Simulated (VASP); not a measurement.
# Interstitial O in SnO2 (Cassiterite), part 2 of 3

How easily does interstitial O form in SnO2 (Cassiterite)? The host is relaxed first, then a supercell is run with and without the defect. The start is a cell from a database of measured crystal structures.

VASP 6.6.1, plane waves and PAW; the level of theory is named at each step.

So far. Step 6 (Reference Sn): The run ended after 7 ionic steps, 0.003 eV below its first step, once forces and stress met EDIFFG = -0.02. Step 6 (Reference Sn): Energy at zero smearing: -8.49029 eV.

## Step 7: The defect cell

This step: PBEsol; plane waves and PAW (Sn, O) (VASP 6.6.1).

System of this step: Cassiterite. The cell holds 73 atoms: 24 Sn and 49 O. Cell: a = 9.544 Å, b = 9.544 Å, c = 9.659 Å, α = 90.0°, β = 90.0°, γ = 90.0°. It derives from SnO2 (Cassiterite). Nearest the centre at fractional (0.000, 0.250, 0.083): O73 at 0.03 Å, O31 at 1.87 Å, O49 at 1.88 Å, O61 at 1.91 Å, O43 at 1.95 Å, Sn7 at 2.51 Å, Sn13 at 2.51 Å, Sn1 at 2.53 Å.

Atoms within 3.3 Å of the defect's centre start slightly displaced, with symmetry off, so that a distortion can develop. The atoms relax at the host's fixed cell.

Contents of INCAR:

```
SYSTEM = Sn24O49
PREC = Normal
ENCUT = 400
EDIFF = 1E-05
NELM = 120
ISMEAR = 0
SIGMA = 0.05
LREAL = Auto
ALGO = Fast
GGA = PS
NBANDS = 248
LORBIT = 11
LWAVE = True
LCHARG = .TRUE.
NCORE = 8
LASPH = .TRUE.
IBRION = 2
NSW = 50
ISIF = 2
EDIFFG = -0.03
POTIM = 0.4
MAXMIX = 40
ISYM = 0
```

Contents of POSCAR:

```
Sn24O49
1.0
    9.5441685338      0.0000000000      0.0000000000
    0.0000000000      9.5441685338      0.0000000000
    0.0000000000      0.0000000000      9.6589442523
Sn O
24 49
Direct
    0.2503952100      0.2495847600      0.1686557700
    0.2500000000      0.2500000000      0.5000000000
    0.2500000000      0.2500000000      0.8333333300
    0.2500000000      0.7500000000      0.1666666700
    0.2500000000      0.7500000000      0.5000000000
    0.2500000000      0.7500000000      0.8333333300
    0.7512938700      0.2532769100      0.1662674500
    0.7500000000      0.2500000000      0.5000000000
    0.7500000000      0.2500000000      0.8333333300
    0.7500000000      0.7500000000      0.1666666700
    0.7500000000      0.7500000000      0.5000000000
    0.7500000000      0.7500000000      0.8333333300
    0.9979448300      0.9995925900      0.0024349700
    0.0000000000      0.0000000000      0.3333333300
    0.0000000000      0.0000000000      0.6666666700
    0.9990132500      0.5045829700      0.0060884200
    0.0000000000      0.5000000000      0.3333333300
    0.0000000000      0.5000000000      0.6666666700
    0.5000000000      0.0000000000      0.0000000000
    0.5000000000      0.0000000000      0.3333333300
    0.5000000000      0.0000000000      0.6666666700
    0.5000000000      0.5000000000      0.0000000000
    0.5000000000      0.5000000000      0.3333333300
    0.5000000000      0.5000000000      0.6666666700
    0.4032115100      0.0967884900      0.1666666700
    0.4032115100      0.0967884900      0.5000000000
    0.4032115100      0.0967884900      0.8333333300
    0.4032115100      0.5967884900      0.1666666700
    0.4032115100      0.5967884900      0.5000000000
    0.4032115100      0.5967884900      0.8333333300
    0.9023081700      0.1017373000      0.1653224600
    0.9032115100      0.0967884900      0.5000000000
    0.9037176100      0.0949480100      0.8291676000
    0.9032115100      0.5967884900      0.1666666700
    0.9032115100      0.5967884900      0.5000000000
    0.9032115100      0.5967884900      0.8333333300
    0.3467884900      0.3467884900      0.0000000000
    0.3467884900      0.3467884900      0.3333333300
    0.3467884900      0.3467884900      0.6666666700
    0.3467884900      0.8467884900      0.0000000000
    0.3467884900      0.8467884900      0.3333333300
    0.3467884900      0.8467884900      0.6666666700
    0.8423164100      0.3476008800      0.9982341300
    0.8435515200      0.3435100400      0.3341670200
    0.8467884900      0.3467884900      0.6666666700
    0.8467884900      0.8467884900      0.0000000000
    0.8467884900      0.8467884900      0.3333333300
    0.8467884900      0.8467884900      0.6666666700
    0.0977925000      0.4020833500      0.1607603200
    0.0967884900      0.4032115100      0.5000000000
    0.0958808100      0.4034739000      0.8306945200
    0.0967884900      0.9032115100      0.1666666700
    0.0967884900      0.9032115100      0.5000000000
    0.0967884900      0.9032115100      0.8333333300
    0.5967884900      0.4032115100      0.1666666700
    0.5967884900      0.4032115100      0.5000000000
    0.5967884900      0.4032115100      0.8333333300
    0.5967884900      0.9032115100      0.1666666700
    0.5967884900      0.9032115100      0.5000000000
    0.5967884900      0.9032115100      0.8333333300
    0.1525686400      0.1499335100      0.0019043200
    0.1525818200      0.1518383100      0.3349479300
    0.1532115100      0.1532115100      0.6666666700
    0.1532115100      0.6532115100      0.0000000000
    0.1532115100      0.6532115100      0.3333333300
    0.1532115100      0.6532115100      0.6666666700
    0.6532115100      0.1532115100      0.0000000000
    0.6532115100      0.1532115100      0.3333333300
    0.6532115100      0.1532115100      0.6666666700
    0.6532115100      0.6532115100      0.0000000000
    0.6532115100      0.6532115100      0.3333333300
    0.6532115100      0.6532115100      0.6666666700
    0.9999773300      0.2482360000      0.0806385800
```

Contents of KPOINTS:

```
Automatic mesh
0
Gamma
1 1 1
0 0 0
```

PAW data sets: Sn and O (PBE family, release 64).

Started as:

```sh
mpirun -np 8 vasp_gam
```

Elapsed: 10 min, on 8 MPI ranks of Intel Xeon Platinum 8488C (Sapphire Rapids), shared host; peak memory 1.2 GiB.

The steps of the relaxation (22 of 46):

| step | energy less that of the first step (eV) | largest force (eV/Å) |
| --- | --- | --- |
| 1 | 0.0000 | 3.3291 |
| 3 | -1.0034 | 1.2430 |
| 5 | -1.5006 | 2.3177 |
| 7 | -2.2244 | 2.7447 |
| 10 | -3.0553 | 1.6697 |
| 12 | -3.6448 | 1.1257 |
| 14 | -3.9782 | 0.6029 |
| 16 | -4.1800 | 0.4392 |
| 18 | -4.2565 | 0.3475 |
| 20 | -4.3137 | 0.2545 |
| 22 | -4.3550 | 0.2196 |
| 25 | -4.3773 | 0.2150 |
| 27 | -4.3936 | 0.2571 |
| 29 | -4.4056 | 0.1436 |
| 31 | -4.4179 | 0.1591 |
| 33 | -4.4307 | 0.1522 |
| 35 | -4.4409 | 0.1544 |
| 37 | -4.4478 | 0.0968 |
| 40 | -4.4545 | 0.0594 |
| 42 | -4.4568 | 0.0440 |
| 44 | -4.4579 | 0.0317 |
| 46 | -4.4586 | 0.0200 |

The atoms that moved most (Å):

| atom | dx | dy | dz | length |
| --- | --- | --- | --- | --- |
| O73 | -0.557 | -0.935 | 0.368 | 1.149 |
| O31 | -0.466 | -0.375 | 0.449 | 0.748 |
| O68 | -0.145 | 0.156 | 0.016 | 0.214 |
| O43 | -0.089 | 0.174 | -0.019 | 0.197 |
| Sn13 | 0.133 | -0.038 | -0.125 | 0.187 |
| O61 | 0.149 | -0.022 | -0.095 | 0.178 |
| Sn14 | 0.076 | -0.082 | 0.075 | 0.135 |
| O47 | 0.073 | -0.098 | 0.052 | 0.133 |

Numbers from this step:

| Quantity | Value |
| --- | --- |
| electronic cycles | 358 |
| electrons | 390 |
| free energy (TOTEN) | -481.5402 eV |
| Fermi energy | 4.141 eV |

Valence density in the ac plane at fractional y = 0.250, through the centre, with atoms of Sn within 0.45 Å of it. It is the smooth field of the valence electrons, not physical close to the nuclei.

Values in e/Å³, 13 rows by 16 columns, each cell a mean:
```
 0.03  0.08  0.24  0.29  0.22  0.28  0.18  0.05  0.03  0.10  0.28  0.29  0.21  0.22  0.11  0.04
 0.03  0.07  0.16  0.12  0.01  0.16  0.12  0.05  0.04  0.07  0.16  0.10  0.01  0.16  0.11  0.05
 0.03  0.07  0.16  0.12  0.01  0.16  0.12  0.05  0.04  0.07  0.17  0.11  0.02  0.17  0.12  0.05
 0.03  0.11  0.30  0.30  0.22  0.29  0.18  0.05  0.03  0.11  0.30  0.29  0.22  0.30  0.20  0.06
 0.04  0.13  0.36  0.32  0.23  0.33  0.22  0.06  0.04  0.13  0.36  0.32  0.23  0.34  0.23  0.06
 0.03  0.08  0.19  0.18  0.11  0.21  0.12  0.05  0.03  0.07  0.19  0.18  0.11  0.21  0.13  0.05
 0.04  0.07  0.16  0.05 -0.05  0.15  0.11  0.05  0.03  0.07  0.16  0.06 -0.05  0.15  0.11  0.05
 0.03  0.09  0.22  0.23  0.19  0.26  0.15  0.05  0.04  0.17  0.36  0.28  0.19  0.26  0.16  0.05
 0.04  0.14  0.36  0.29  0.23  0.36  0.24  0.06  0.07  0.33  0.69  0.38  0.23  0.37  0.27  0.07
 0.04  0.09  0.22  0.23  0.19  0.25  0.15  0.05  0.04  0.15  0.33  0.26  0.18  0.25  0.15  0.06
 0.08  0.08  0.15  0.06 -0.04  0.15  0.11  0.05  0.04  0.08  0.16  0.04 -0.03  0.17  0.19  0.18
 0.10  0.07  0.16  0.17  0.11  0.20  0.12  0.05  0.03  0.08  0.20  0.18  0.12  0.20  0.25  0.25
 0.04  0.09  0.26  0.30  0.23  0.31  0.21  0.06  0.04  0.13  0.36  0.33  0.21  0.22  0.14  0.08
```
Columns run along a (9.5 Å), rows up along c (9.7 Å). Atoms in or near the plane, at fractional coordinates: Sn at (0.25, 0.16), Sn at (0.25, 0.50), Sn at (0.26, 0.83), Sn at (0.74, 0.17), Sn at (0.75, 0.50), Sn at (0.75, 0.83).

The run ended after 46 ionic steps, 4.459 eV below its first step, once the forces on the free atoms met EDIFFG = -0.03.

After the relaxation O lies 1.15 Å from the centre of its site, and its nearest atoms are 1 O at 1.49 Å.

## Step 8: Relaxing the defect

This step: PBEsol, spin-polarised, with small moments to start from; plane waves and PAW (Sn, O) (VASP 6.6.1).

This cell carries charge -1, set by NELECT and balanced by a uniform background.

INCAR, as its differences from that of step 7:

```diff
@@ -10,6 +10,9 @@
 GGA = PS
+NELECT = 391
 NBANDS = 248
+ISPIN = 2
+MAGMOM = 0 0 0 0 0 0 0 0 0 0 0 0 0 0 0 0 0 0 0 0 0 0 0 0 0 0 0 0 0 0 0.6 0 0 0 0 0 0 0 0 0 0 0 0 0 0 0 0 0 0.6 0 0 0 0 0 0 0 0 0 0 0 0.6 0 0 0 0 0 0 0 0 0 0 0 0.6
 LORBIT = 11
 LWAVE = True
-LCHARG = .TRUE.
+LCHARG = .FALSE.
 NCORE = 8
```

POSCAR, as its differences from that of step 7:

```diff
@@ -8,3 +8,3 @@
 Direct
-    0.2503952100      0.2495847600      0.1686557700
+    0.2510862700      0.2525825800      0.1676929800
     0.2500000000      0.2500000000      0.5000000000
@@ -14,3 +14,3 @@
     0.2500000000      0.7500000000      0.8333333300
-    0.7512938700      0.2532769100      0.1662674500
+    0.7475422400      0.2491915700      0.1666919600
     0.7500000000      0.2500000000      0.5000000000
@@ -20,6 +20,6 @@
     0.7500000000      0.7500000000      0.8333333300
-    0.9979448300      0.9995925900      0.0024349700
+    0.9983843300      0.9948196400      0.0005201300
     0.0000000000      0.0000000000      0.3333333300
     0.0000000000      0.0000000000      0.6666666700
-    0.9990132500      0.5045829700      0.0060884200
+    0.0003001300      0.5001118600      0.9984274900
     0.0000000000      0.5000000000      0.3333333300
@@ -38,5 +38,5 @@
     0.4032115100      0.5967884900      0.8333333300
-    0.9023081700      0.1017373000      0.1653224600
+    0.9059657900      0.0975946900      0.1663721400
     0.9032115100      0.0967884900      0.5000000000
-    0.9037176100      0.0949480100      0.8291676000
+    0.9027756800      0.0968922200      0.8289063000
     0.9032115100      0.5967884900      0.1666666700
@@ -50,4 +50,4 @@
     0.3467884900      0.8467884900      0.6666666700
-    0.8423164100      0.3476008800      0.9982341300
-    0.8435515200      0.3435100400      0.3341670200
+    0.8428572000      0.3486397800      0.9973887800
+    0.8451979100      0.3456942600      0.3349856900
     0.8467884900      0.3467884900      0.6666666700
@@ -56,5 +56,5 @@
     0.8467884900      0.8467884900      0.6666666700
-    0.0977925000      0.4020833500      0.1607603200
+    0.0983963900      0.4018886400      0.1659568500
     0.0967884900      0.4032115100      0.5000000000
-    0.0958808100      0.4034739000      0.8306945200
+    0.0994079200      0.4013556100      0.8300532300
     0.0967884900      0.9032115100      0.1666666700
@@ -68,4 +68,4 @@
     0.5967884900      0.9032115100      0.8333333300
-    0.1525686400      0.1499335100      0.0019043200
-    0.1525818200      0.1518383100      0.3349479300
+    0.1547612400      0.1537180800      0.9971045900
+    0.1622376500      0.1559784100      0.3297947600
     0.1532115100      0.1532115100      0.6666666700
@@ -80,2 +80,2 @@
     0.6532115100      0.6532115100      0.6666666700
-    0.9999773300      0.2482360000      0.0806385800
+    0.9986232800      0.2493496800      0.0822968000
```

KPOINTS is that of step 7.

Started as:

```sh
mpirun -np 8 vasp_gam
```

Elapsed: 18 min, on 8 MPI ranks; peak memory 1.4 GiB.

The steps of the relaxation (22 of 50):

| step | energy less that of the first step (eV) | largest force (eV/Å) |
| --- | --- | --- |
| 1 | 0.0000 | 2.4574 |
| 3 | -0.7987 | 1.2798 |
| 6 | -1.3322 | 0.4342 |
| 8 | -1.4698 | 0.4453 |
| 10 | -1.5727 | 0.4141 |
| 13 | -1.6307 | 0.5877 |
| 15 | -1.6898 | 0.7722 |
| 17 | -1.7563 | 0.4590 |
| 20 | -1.8307 | 0.3582 |
| 22 | -1.8766 | 0.3062 |
| 24 | -1.9177 | 0.1783 |
| 27 | -1.9352 | 0.1411 |
| 29 | -1.9424 | 0.1059 |
| 31 | -1.9474 | 0.1108 |
| 34 | -1.9539 | 0.1030 |
| 36 | -1.9566 | 0.0914 |
| 38 | -1.9577 | 0.0931 |
| 41 | -1.9622 | 0.0786 |
| 43 | -1.9648 | 0.0628 |
| 45 | -1.9680 | 0.0712 |
| 48 | -1.9710 | 0.0487 |
| 50 | -1.9721 | 0.0405 |

The atoms that moved most (Å):

```csv
atom,dx,dy,dz,length
O49,0.314,0.309,0.155,0.467
O73,0.228,0.334,-0.175,0.441
O43,-0.230,0.182,-0.002,0.293
O61,0.179,-0.220,-0.006,0.284
O31,-0.187,-0.171,0.016,0.254
O62,-0.136,-0.002,0.004,0.137
O65,-0.047,0.071,0.030,0.091
O33,0.023,0.045,0.075,0.090
```

The run used up its steps with a largest force of 0.04 eV/Å at its last finished step, so it is continued.

## Step 9: Going on with the relaxation, spin collinear, charge -1

The relaxation goes on from where it stopped.

This cell carries charge -1, set by NELECT and balanced by a uniform background.

INCAR, as its differences from that of step 8:

```diff
@@ -19,3 +19,3 @@
 LASPH = .TRUE.
-IBRION = 2
+IBRION = 1
 NSW = 50
@@ -23,3 +23,3 @@
 EDIFFG = -0.03
-POTIM = 0.4
+POTIM = 0.3
 MAXMIX = 40
```

Contents of POSCAR:

```
Sn24O49
1.0
    9.5441685338      0.0000000000      0.0000000000
    0.0000000000      9.5441685338      0.0000000000
    0.0000000000      0.0000000000      9.6589442523
Sn O
24 49
Direct
    0.2524109187      0.2495603835      0.1675130289
    0.2482805207      0.2480095038      0.4989559544
    0.2526166258      0.2500448106      0.8306887490
    0.2490114907      0.7487091786      0.1671102012
    0.2504235047      0.7527729803      0.5002998355
    0.2484675001      0.7496142827      0.8329848633
    0.7481192978      0.2478138862      0.1657718308
    0.7511734580      0.2516078433      0.4990189144
    0.7453582067      0.2490191382      0.8313360695
    0.7503128390      0.7477116674      0.1665448450
    0.7482463287      0.7487231121      0.5005354891
    0.7500869983      0.7472691079      0.8332881946
    0.9977705807      0.9971977563      0.0014958584
    0.9977653743      0.9981487774      0.3339069437
    0.9982890314      0.0007078288      0.6677115391
    0.0036621484      0.4970442297      0.9987992816
    0.9987374386      0.5034929043      0.3364931676
    0.0008708891      0.4997341198      0.6665616595
    0.4995711677      0.9972344843      0.0000471839
    0.5006411758      0.9994585944      0.3333656636
    0.5005128671      0.9988313232      0.6664315890
    0.4992487626      0.4988733535      0.0001674003
    0.4994461602      0.4985485328      0.3337300515
    0.4977965710      0.5001985705      0.6659084282
    0.4052312182      0.0966939182      0.1671493953
    0.4001308764      0.0932721017      0.5001529189
    0.4059851001      0.0973241379      0.8322492486
    0.4021476620      0.5962888151      0.1672313528
    0.4015109495      0.5968694137      0.4991594004
    0.4009729478      0.5960799461      0.8335103192
    0.8863979420      0.0796818714      0.1680193022
    0.9022316939      0.0969636819      0.5003516485
    0.9051682163      0.1016293357      0.8366692944
    0.9040930187      0.5931894242      0.1656075816
    0.9001387577      0.5954608188      0.5021326388
    0.9046452794      0.5958647007      0.8330615686
    0.3446922077      0.3463475792      0.9993789368
    0.3527020051      0.3402637915      0.3361195802
    0.3481649947      0.3448421752      0.6635067842
    0.3463307004      0.8455437503      0.9999547850
    0.3479194007      0.8465389569      0.3326342174
    0.3476376650      0.8464471980      0.6677116369
    0.8187866509      0.3676572199      0.9971325548
    0.8512315041      0.3442184359      0.3297397338
    0.8470406857      0.3462721401      0.6673261743
    0.8473131268      0.8427288713      0.9991233102
    0.8482986894      0.8417100941      0.3347406524
    0.8456356855      0.8472024473      0.6669698474
    0.1312769021      0.4342157592      0.1819893886
    0.0970604568      0.4034112741      0.5000728795
    0.1033901909      0.4064718575      0.8284035567
    0.0967607701      0.9029467194      0.1677024561
    0.0978653925      0.9065379632      0.5011034012
    0.0943145384      0.9019860039      0.8329957856
    0.5922836611      0.3990852278      0.1675292957
    0.5996502855      0.4052540454      0.5003667645
    0.5905373831      0.3998211642      0.8314641523
    0.5968998452      0.9005530198      0.1670918275
    0.5966113985      0.9017217085      0.4998059984
    0.5972817173      0.9010604724      0.8331701046
    0.1735675598      0.1307107109      0.9964857267
    0.1479420536      0.1557439551      0.3302393866
    0.1514494750      0.1534538657      0.6667755882
    0.1504361240      0.6555186519      0.9991037076
    0.1482370065      0.6606793442      0.3364343459
    0.1516490401      0.6552709218      0.6651681653
    0.6524892744      0.1498709925      0.9986893549
    0.6515796363      0.1542930208      0.3348377319
    0.6533725485      0.1516592758      0.6641920164
    0.6517494819      0.6514696139      0.9999363473
    0.6532794241      0.6505576893      0.3329272323
    0.6521064794      0.6517490575      0.6672101745
    0.0225185512      0.2843575106      0.0641966872
```

KPOINTS is that of step 8.

Started as:

```sh
mpirun -np 8 vasp_gam
```

Run time: 74 s. Hardware: 8 MPI ranks; peak memory 1.3 GiB; 9.7 min of CPU time.

No atom moved by 0.005 Å in the relaxation.

Numbers from this step:

- electronic cycles: 21
- electrons: 391
- free energy (TOTEN): -475.2551 eV
- energy at zero smearing: -475.2415 eV
- Fermi energy: 4.796 eV
- moment of the cell, from the last line of the log: 2.212 μB

Spin moment in the PAW sphere by element, in μB:

| element | atoms | mean | spread (r.m.s.) | least | largest |
| --- | --- | --- | --- | --- | --- |
| Sn | 24 | 0.003 | 0.006 | -0.015 | 0.007 |
| O | 49 | 0.037 | 0.142 | -0.003 | 0.910 |

The atoms nearest the centre:

```
atom  distance (Å)  spin moment in the PAW sphere (μB)
 O73          0.43                               0.910
 O31          2.12                               0.007
 O61          2.18                               0.260
 O43          2.22                               0.210
 O49          2.36                               0.334
Sn16          2.50                              -0.015
 Sn7          2.53                              -0.002
Sn13          2.54                              -0.001
 Sn1          2.54                              -0.013
 O62          2.91                              -0.003
 O44          2.91                               0.000
 O33          2.92                               0.003
 O51          3.04                              -0.003
Sn14          3.41                               0.006
```

The run ended after 2 ionic steps, 0.000 eV below its first step, once the forces on the free atoms met EDIFFG = -0.03.

After the relaxation O lies 0.43 Å from the centre of its site, and its nearest atoms are 3 O and 1 Sn at 2.10 to 2.20 Å.

Levels at the Fermi energy are partly filled: the carrier is shared among close levels or spread over a band.

(Continued in part 3 of 3.)

[Lines on the potential files, build, host, timing and source positions are cut from VASP's logs without a mark.]

[Logs are printed without paths, hosts, clocks, repeated set-up lines and the standing remarks that a program may print on its own settings, such as how far it seeks lower states.]

[Hosts, paths, dates, database ids (printed as entryN), source tags and the programs' standing remarks are cut or masked in the printed files.]

[In band tables of VASP the shares of atoms and orbitals are scaled to a sum of 1 inside the atoms' spheres.]

[Runs that stopped without an error message from VASP are left out.]
